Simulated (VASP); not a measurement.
# SiC (Moissanite): exact exchange and RPA correlation, part 5 of 7

Aim: total energies of SiC (Moissanite) from exact exchange and RPA correlation, beside cheaper functionals. The scan starts from a database cell, scaled to the smallest volume of the series. The cell is of the wurtzite type, one of the forms listed for this formula. The start is a cell from a database of measured crystal structures.

VASP 6.6.1, plane waves and PAW; the level of theory is named at each step.

So far. Step 21 (Orbitals for comparison: HSE06, volume ratio 0.99): The run ends at a pressure of -2.17 GPa, with forces up to 0.75 eV/Å. Step 22 (Comparison: HSE06, volume ratio 0.99): Its energy is -8.7153 eV an atom, on a zero of its own.

### 23. Orbitals, volume ratio 1.02

This step: LDA; plane waves and PAW (Si_GW, C_GW) (VASP 6.6.1).

The same chain follows at a volume ratio of 1.02.

The input, INCAR:

```
SYSTEM = SiC
PREC = Accurate
ENCUT = 460
EDIFF = 1E-08
NELM = 100
ISMEAR = 0
SIGMA = 0.05
LREAL = .FALSE.
ALGO = Normal
GGA = CA
NBANDS = 14
LORBIT = 11
LWAVE = .TRUE.
LCHARG = .FALSE.
KPAR = 4
```

The input, POSCAR:

```
SiC
1.0
    3.0963714546      0.0000000000      0.0000000000
   -1.5481857273      2.6815363392      0.0000000000
    0.0000000000      0.0000000000      5.0814314379
Si C
2 2
Direct
    0.6666666667      0.3333333333      0.5000000000
    0.3333333333      0.6666666667      0.0000000000
    0.6666666667      0.3333333333      0.8850000000
    0.3333333333      0.6666666667      0.3850000000
```

The input, KPOINTS:

```
Automatic mesh
0
Gamma
6 6 3
0 0 0
```

PAW data sets: Si_GW and C_GW (LDA family, release 64).

On the command line:

```console
$ mpirun -np 4 vasp_std
```

The program printed:

```text
[... set-up lines as in an earlier step ...]
 entering main loop
       N       E                     dE             d eps       ncg     rms          rms(c)
DAV:   1     0.306552640599E+02    0.30655E+02   -0.69056E+03   458   0.957E+02
DAV:   2    -0.339940499938E+02   -0.64649E+02   -0.57855E+02   660   0.213E+02
DAV:   3    -0.371398380367E+02   -0.31458E+01   -0.31158E+01   560   0.409E+01
DAV:   4    -0.372447453628E+02   -0.10491E+00   -0.10479E+00   604   0.975E+00
[...]
DAV:  13    -0.332010006347E+02    0.31093E-06   -0.16220E-06   570   0.979E-03    0.329E-04
DAV:  14    -0.332010006571E+02   -0.22429E-07   -0.89677E-08   540   0.274E-03    0.159E-04
DAV:  15    -0.332010006604E+02   -0.32504E-08   -0.59391E-09   394   0.828E-04
   1 F= -.33201001E+02 E0= -.33201001E+02  d E =-.128448E-15
 writing wavefunctions
```

The job ended after 3 s (4 MPI ranks of Intel Xeon Platinum 8259CL at 2.50GHz (Skylake/Cascade Lake), shared host; peak memory 0.51 GiB).

OUTCAR, selected parts (step 23):

```text
  Total       -1.9172073     -1.9172073     -2.8353475      0.0000000      0.0000000     -0.0000000
  in kB      -72.8042678    -72.8042678   -107.6698372      0.0000000      0.0000000     -0.0000000
  external PRESSURE =     -84.4261243 kB  Pullay stress =       0.0000000 kB

 POSITION                                       TOTAL-FORCE (eV/Angst)
 -----------------------------------------------------------------------------------
      1.54819      0.89385      2.54072        -0.000000     -0.000000      0.704476
     -0.00000      1.78769      0.00000         0.000000     -0.000000      0.704476
      1.54819      0.89385      4.49707        -0.000000      0.000000     -0.704476
     -0.00000      1.78769      1.95635         0.000000     -0.000000     -0.704476
 -----------------------------------------------------------------------------------
    total drift:                               -0.000000      0.000000      0.000271

  FREE ENERGIE OF THE ION-ELECTRON SYSTEM (eV)
  ---------------------------------------------------
  free  energy   TOTEN  =       -33.2010006604 eV

  energy  without entropy=      -33.2010006604  energy(sigma->0) =      -33.20100066

[... 1 part as in an earlier step ...]

[... 2 further parts left out ...]
[key lines of the parts left out:]
E-fermi :   8.0870
```

The printed pressure carries a basis-set error: in the mean of the scan, the starting functional's lies 0.9 GPa under the slope of its energy curve.

### 24. Exact exchange, volume ratio 1.02

This step: Hartree-Fock energy on LDA orbitals; plane waves and PAW (Si_GW, C_GW) (VASP 6.6.1).

Exact exchange at this point.

The input, INCAR:

```
SYSTEM = SiC
PREC = Accurate
ENCUT = 460
ISMEAR = 0
SIGMA = 0.05
LREAL = .FALSE.
GGA = CA
NBANDS = 14
ALGO = Eigenval
NELM = 1
LHFCALC = .TRUE.
AEXX = 1
ALDAC = 0
AGGAC = 0
PRECFOCK = Normal
LWAVE = .FALSE.
LCHARG = .FALSE.
```

POSCAR is that of step 23.

KPOINTS is that of step 23.

The WAVECAR or CHGCAR of an earlier step is read.

On the command line:

```console
$ mpirun -np 4 vasp_std
```

The program printed:

```text
[... set-up lines as in an earlier step ...]
 entering main loop
       N       E                     dE             d eps       ncg     rms          rms(c)
EIG:   1    -0.499910617460E+02   -0.49991E+02    0.00000E+00     0   0.000E+00
   1 F= -.49991062E+02 E0= -.49991062E+02  d E =-.179097E-31
```

It took 38 s on 4 MPI ranks; peak memory 0.47 GiB.

From OUTCAR (step 24):

```text
 POSITION                                       TOTAL-FORCE (eV/Angst)
 -----------------------------------------------------------------------------------
      1.54819      0.89385      2.54072         0.000000      0.000000      0.747324
     -0.00000      1.78769      0.00000         0.000000     -0.000000      0.747324
      1.54819      0.89385      4.49707         0.000000     -0.000000     -0.747324
     -0.00000      1.78769      1.95635        -0.000000      0.000000     -0.747324
 -----------------------------------------------------------------------------------
    total drift:                                0.000001     -0.000000      0.091841

  FREE ENERGIE OF THE ION-ELECTRON SYSTEM (eV)
  ---------------------------------------------------
  free  energy   TOTEN  =       -49.9910617460 eV

  energy  without entropy=      -49.9910617460  energy(sigma->0) =      -49.99106175

[... 2 parts as in an earlier step ...]

[... 1 further part left out ...]
[key lines of the parts left out:]
E-fermi :   8.2234
```

The Hartree-Fock energy on these orbitals is -12.4978 eV an atom.

### 25. Empty bands, volume ratio 1.02

This step: LDA; plane waves and PAW (Si_GW, C_GW) (VASP 6.6.1).

The empty bands are made again, for the run that follows.

The input, INCAR:

```
SYSTEM = SiC
PREC = Accurate
ENCUT = 460
ISMEAR = 0
SIGMA = 0.05
LREAL = .FALSE.
GGA = CA
NBANDS = 972
ALGO = Exact
NELM = 1
LWAVE = .TRUE.
LCHARG = .FALSE.
LOPTICS = .TRUE.
NEDOS = 1000
CSHIFT = 0.1
```

POSCAR is that of step 24.

KPOINTS is that of step 24.

On the command line:

```console
$ mpirun -np 4 vasp_std
```

The program printed:

```text
[banner, memory and clock lines left out]
running    4 mpi-ranks, on    1 nodes
[...]
LDA part: xc-table for (Slater(with rela. corr.)+CA(PZ))
 , standard interpolation
 found WAVECAR, reading the header
  number of bands has changed, file:    14 present:   972
  trying to continue reading WAVECAR, but it might fail
 POSCAR, INCAR and KPOINTS ok, starting setup
[...]
reading WAVECAR
 random initialization beyond band           14
 the WAVECAR file was read successfully
 initial charge from wavefunction
 entering main loop
       N       E                     dE             d eps       ncg     rms          rms(c)
DIA:   1    -0.332010006620E+02   -0.33201E+02    0.00000E+00     0   0.000E+00
   1 F= -.33201001E+02 E0= -.33201001E+02  d E =-.447237E-12
 writing wavefunctions
 optical routines
 imaginary and real dielectric function
 recalculating local potential from charge density
 direction            1
 direction            2
 direction            3
```

Elapsed: 14 s, on 4 MPI ranks; peak memory 0.84 GiB; 53 s of CPU time.

Parts of OUTCAR (step 25):

```text
  Total       -1.9173037     -1.9173037     -2.8354645      0.0000000      0.0000000      0.0000000
  in kB      -72.8079305    -72.8079305   -107.6742811      0.0000000      0.0000000      0.0000000
  external PRESSURE =     -84.4300474 kB  Pullay stress =       0.0000000 kB

 POSITION                                       TOTAL-FORCE (eV/Angst)
 -----------------------------------------------------------------------------------
      1.54819      0.89385      2.54072         0.000000     -0.000000      0.704479
     -0.00000      1.78769      0.00000        -0.000000      0.000000      0.704479
      1.54819      0.89385      4.49707        -0.000000      0.000000     -0.704479
     -0.00000      1.78769      1.95635         0.000000     -0.000000     -0.704479
 -----------------------------------------------------------------------------------
    total drift:                               -0.000000      0.000000      0.000264

  FREE ENERGIE OF THE ION-ELECTRON SYSTEM (eV)
  ---------------------------------------------------
  free  energy   TOTEN  =       -33.2010006620 eV

  energy  without entropy=      -33.2010006620  energy(sigma->0) =      -33.20100066

[... 1 part as in an earlier step ...]

[... 2 further parts left out ...]
[key lines of the parts left out:]
E-fermi :   8.0455
```

WAVECAR now holds 972 bands for 16 electrons.

### 26. RPA correlation, volume ratio 1.02

This step: RPA correlation on LDA orbitals; plane waves and PAW (Si_GW, C_GW) (VASP 6.6.1).

RPA correlation at this point.

The input, INCAR:

```
SYSTEM = SiC
PREC = Accurate
ENCUT = 460
ISMEAR = 0
SIGMA = 0.05
LREAL = .FALSE.
GGA = CA
NBANDS = 972
ALGO = ACFDT
ENCUTGW = 200
NOMEGA = 12
PRECFOCK = Fast
LWAVE = .FALSE.
LCHARG = .FALSE.
```

POSCAR is that of step 25.

KPOINTS is that of step 25.

On the command line:

```console
$ mpirun -np 4 vasp_std
```

The program printed:

```text
[banner, memory and clock lines left out]
running    4 mpi-ranks, on    1 nodes
[...]
LDA part: xc-table for (Slater(with rela. corr.)+CA(PZ))
 , standard interpolation
 found WAVECAR, reading the header
 POSCAR, INCAR and KPOINTS ok, starting setup
[...]
reading WAVECAR
 the WAVECAR file was read successfully
 initial charge from wavefunction
 available memory per node:    137.05 GB, setting MAXMEM to    140344

 The Fermi energy was updated, please check that it is located mid-gap
 values below the HOMO (VB) or above the LUMO (CB) will cause erroneous energies
 E-fermi :   8.9363

 the WAVEDER file was read successfully
 set NWRITE>2 for more details about minimax calculation
 number of imaginary grid points requested:      12
 number of distinct grids requested:  1
 quadrature errors minimized for energies in [ 0.223E+01, 0.463E+03 ]
 bosonic grid (T=0, re) determined with error: 0.2223E-07
 bosonic grid (re): 0.2223E-07
       0.5151       1.6683       3.2301       5.6183       9.5213
[...]
NQ=   8    0.0000    0.0000    0.3333,
|.........|.........|.........|.........
 performed      79208000 updates of chi_q(r,r)
 total number of BLAS operations      47903.84 Gflops
NQ=   9    0.1667    0.0000    0.3333,
|.........|.........|.........|.........
 performed      89109000 updates of chi_q(r,r)
 total number of BLAS operations      53894.44 Gflops
NQ=  10    0.3333   -0.0000    0.3333,
|.........|.........|.........|.........
 performed      99010000 updates of chi_q(r,r)
 total number of BLAS operations      59928.69 Gflops
NQ=  11    0.5000    0.0000    0.3333,
|.........|.........|.........|.........
 performed     108911000 updates of chi_q(r,r)
 total number of BLAS operations      65449.63 Gflops
NQ=  12    0.1667    0.1667    0.3333,
|.........|.........|.........|.........
 performed     118812000 updates of chi_q(r,r)
 total number of BLAS operations      71353.42 Gflops
NQ=  13    0.3333    0.1667    0.3333,
|.........|.........|.........|.........
 performed     128713000 updates of chi_q(r,r)
 total number of BLAS operations      77042.92 Gflops
NQ=  14    0.3333    0.3333    0.3333,
|.........|.........|.........|.........
 performed     138614000 updates of chi_q(r,r)
 total number of BLAS operations      82690.05 Gflops
 entering main loop
```

The job ended after 13 min (4 MPI ranks; peak memory 2.4 GiB).

Parts of OUTCAR (step 26):

```text
      cutoff energy     smooth cutoff   RPA   correlation   Hartree contr. to MP2
---------------------------------------------------------------------------------
            200.000           160.000      -24.6712079359      -39.6690575694
            190.476           152.381      -24.5463380385      -39.5329714463
            181.406           145.125      -24.4123214872      -39.3857930650
            172.768           138.214      -24.2686574118      -39.2266645557
            164.541           131.632      -24.1146867950      -39.0545915088
            156.705           125.364      -23.9510161516      -38.8698882359
            149.243           119.394      -23.7750757971      -38.6694342441
            142.136           113.709      -23.5898474405      -38.4563830450
  linear regression

[... 2 parts as in an earlier step ...]

[... 2 further parts left out ...]
[key lines of the parts left out:]
E-fermi :   8.9363
```

Extrapolated by the program to an infinite response cutoff, the correlation energy is -6.5715 eV an atom, -6 meV against the point before. With exact exchange the total is -19.0693 eV an atom.

### 27. Comparison: r2SCAN, volume ratio 1.02

This step: r2SCAN; plane waves and PAW (Si_GW, C_GW) (VASP 6.6.1).

The comparison at this point.

The input, INCAR:

```
SYSTEM = SiC
PREC = Accurate
ENCUT = 460
EDIFF = 1E-06
NELM = 100
ISMEAR = 0
SIGMA = 0.05
LREAL = .FALSE.
ALGO = Normal
METAGGA = R2SCAN
LASPH = .TRUE.
NBANDS = 14
LWAVE = .FALSE.
LCHARG = .FALSE.
KPAR = 4
```

POSCAR is that of step 26.

KPOINTS is that of step 26.

On the command line:

```console
$ mpirun -np 4 vasp_std
```

The program printed:

```text
[... set-up lines as in an earlier step ...]
 entering main loop
       N       E                     dE             d eps       ncg     rms          rms(c)
DAV:   1    -0.566126161276E+02   -0.56613E+02   -0.71461E+03   466   0.989E+02
DAV:   2    -0.122574592325E+03   -0.65962E+02   -0.59062E+02   654   0.220E+02
DAV:   3    -0.125768242080E+03   -0.31936E+01   -0.31624E+01   560   0.418E+01
DAV:   4    -0.125872822245E+03   -0.10458E+00   -0.10446E+00   598   0.995E+00
[...]
DAV:  11    -0.118655203323E+03    0.97845E-04   -0.35802E-04   588   0.180E-01    0.927E-03
DAV:  12    -0.118655207079E+03   -0.37561E-05   -0.17796E-05   570   0.364E-02    0.407E-03
DAV:  13    -0.118655207701E+03   -0.62194E-06   -0.29684E-06   516   0.153E-02
   1 F= -.11865521E+03 E0= -.11865521E+03  d E =-.637428E-11
```

Run time: 11 s. Hardware: 4 MPI ranks; peak memory 0.59 GiB; 42 s of CPU time.

OUTCAR, selected parts (step 27):

```text
  Total       -1.1691402     -1.1691402     -1.9989183      0.0000000      0.0000000     -0.0000000
  in kB      -44.3970754    -44.3970754    -75.9071715      0.0000000      0.0000000     -0.0000000
  external PRESSURE =     -54.9004408 kB  Pullay stress =       0.0000000 kB

 POSITION                                       TOTAL-FORCE (eV/Angst)
 -----------------------------------------------------------------------------------
      1.54819      0.89385      2.54072         0.000000      0.000000      0.736386
     -0.00000      1.78769      0.00000        -0.000000     -0.000000      0.736386
      1.54819      0.89385      4.49707         0.000000      0.000000     -0.736386
     -0.00000      1.78769      1.95635        -0.000000     -0.000000     -0.736386
 -----------------------------------------------------------------------------------
    total drift:                                0.000000      0.000000      0.002035

  FREE ENERGIE OF THE ION-ELECTRON SYSTEM (eV)
  ---------------------------------------------------
  free  energy   TOTEN  =      -118.6552077010 eV

  energy  without entropy=     -118.6552077010  energy(sigma->0) =     -118.65520770

[... 2 parts as in an earlier step ...]

[... 1 further part left out ...]
[key lines of the parts left out:]
E-fermi :   8.1460
```

Its energy is -29.6638 eV an atom, on a zero of its own.

### 28. Orbitals for comparison: HSE06, volume ratio 1.02

This step: LDA; plane waves and PAW (Si_GW, C_GW) (VASP 6.6.1).

Starting orbitals, as before.

The input, INCAR:

```
SYSTEM = SiC
PREC = Accurate
ENCUT = 460
EDIFF = 1E-05
NELM = 100
ISMEAR = 0
SIGMA = 0.05
LREAL = .FALSE.
ALGO = Normal
GGA = CA
NBANDS = 14
LORBIT = 11
LWAVE = .TRUE.
LCHARG = .FALSE.
KPAR = 4
```

POSCAR is that of step 27.

KPOINTS is that of step 27.

On the command line:

```console
$ mpirun -np 4 vasp_std
```

The program printed:

```text
[... set-up lines as in an earlier step ...]
 entering main loop
       N       E                     dE             d eps       ncg     rms          rms(c)
[... 11 cycles as in an earlier step ...]
DAV:  12    -0.332010008000E+02   -0.39949E-07   -0.50464E-06   400   0.221E-02
   1 F= -.33201001E+02 E0= -.33201001E+02  d E =-.136022E-15
 writing wavefunctions
```

Elapsed: 2.4 s, on 4 MPI ranks; peak memory 0.51 GiB.

Parts of OUTCAR (step 28):

```text
  Total       -1.9195571     -1.9195571     -2.8373365      0.0000000     -0.0000000      0.0000000
  in kB      -72.8935013    -72.8935013   -107.7453698      0.0000000     -0.0000000      0.0000000
  external PRESSURE =     -84.5107908 kB  Pullay stress =       0.0000000 kB

 POSITION                                       TOTAL-FORCE (eV/Angst)
 -----------------------------------------------------------------------------------
      1.54819      0.89385      2.54072         0.000000      0.000000      0.704410
     -0.00000      1.78769      0.00000        -0.000000     -0.000000      0.704410
      1.54819      0.89385      4.49707        -0.000000     -0.000000     -0.704410
     -0.00000      1.78769      1.95635         0.000000      0.000000     -0.704410
 -----------------------------------------------------------------------------------
    total drift:                               -0.000000      0.000000      0.000833

  FREE ENERGIE OF THE ION-ELECTRON SYSTEM (eV)
  ---------------------------------------------------
  free  energy   TOTEN  =       -33.2010008000 eV

  energy  without entropy=      -33.2010008000  energy(sigma->0) =      -33.20100080

[... 2 parts as in an earlier step ...]

[... 1 further part left out ...]
[key lines of the parts left out:]
E-fermi :   8.0871
```

The run ends at a pressure of -8.45 GPa, with forces up to 0.70 eV/Å.

### 29. Comparison: HSE06, volume ratio 1.02

This step: HSE06; plane waves and PAW (Si_GW, C_GW) (VASP 6.6.1).

The comparison at this point.

The input, INCAR:

```
SYSTEM = SiC
PREC = Accurate
ENCUT = 460
EDIFF = 1E-06
NELM = 100
ISMEAR = 0
SIGMA = 0.05
LREAL = .FALSE.
ALGO = Normal
LHFCALC = .TRUE.
AEXX = 0.25
GGA = PE
HFSCREEN = 0.2
LASPH = .TRUE.
NBANDS = 14
PRECFOCK = Fast
LWAVE = .FALSE.
LCHARG = .FALSE.
KPAR = 4
```

POSCAR is that of step 28.

KPOINTS is that of step 28.

The WAVECAR or CHGCAR of an earlier step is read.

On the command line:

```console
$ mpirun -np 4 vasp_std
```

The program printed:

```text
[... set-up lines as in an earlier step ...]
 entering main loop
       N       E                     dE             d eps       ncg     rms          rms(c)
DAV:   1    -0.348382602001E+02   -0.34838E+02   -0.10195E+00   470   0.135E+01    0.600E-01
DAV:   2    -0.348457230438E+02   -0.74628E-02   -0.43468E-02   536   0.180E+00    0.416E-01
DAV:   3    -0.348422068621E+02    0.35162E-02   -0.35505E-03   660   0.551E-01    0.247E-01
DAV:   4    -0.348413556050E+02    0.85126E-03   -0.78596E-04   636   0.215E-01    0.150E-01
[...]
DAV:   8    -0.348409556371E+02    0.96506E-05   -0.34151E-06   540   0.239E-02    0.174E-02
DAV:   9    -0.348409526151E+02    0.30220E-05   -0.80640E-07   358   0.126E-02    0.103E-02
DAV:  10    -0.348409517656E+02    0.84948E-06   -0.70116E-07   322   0.823E-03
   1 F= -.34840952E+02 E0= -.34840952E+02  d E =-.453195E-19
```

It took 2 min on 4 MPI ranks; peak memory 0.99 GiB.

From OUTCAR (step 29):

```text
 POSITION                                       TOTAL-FORCE (eV/Angst)
 -----------------------------------------------------------------------------------
      1.54819      0.89385      2.54072        -0.000000      0.000000      0.740328
     -0.00000      1.78769      0.00000        -0.000000     -0.000000      0.740328
      1.54819      0.89385      4.49707         0.000000      0.000000     -0.740328
     -0.00000      1.78769      1.95635        -0.000000      0.000000     -0.740328
 -----------------------------------------------------------------------------------
    total drift:                                0.000000      0.000000      0.000181

  FREE ENERGIE OF THE ION-ELECTRON SYSTEM (eV)
  ---------------------------------------------------
  free  energy   TOTEN  =       -34.8409517656 eV

  energy  without entropy=      -34.8409517656  energy(sigma->0) =      -34.84095177

[... 2 parts as in an earlier step ...]

[... 1 further part left out ...]
[key lines of the parts left out:]
E-fermi :   7.7697
```

Its energy is -8.7102 eV an atom, on a zero of its own.

(Part 5 of 7 ends here.)

[Lines on the potential files, build, host, timing and source positions are cut from VASP's logs without a mark.]

[Logs are printed without paths, hosts, clocks, repeated set-up lines and the standing remarks that a program may print on its own settings, such as how far it seeks lower states.]

[Hosts, paths, dates, database ids (printed as entryN), source tags and the programs' standing remarks are cut or masked in the printed files.]

[Pressures printed for these runs are not shown converged in the cutoff: they can be off by several GPa and have the wrong sign.]
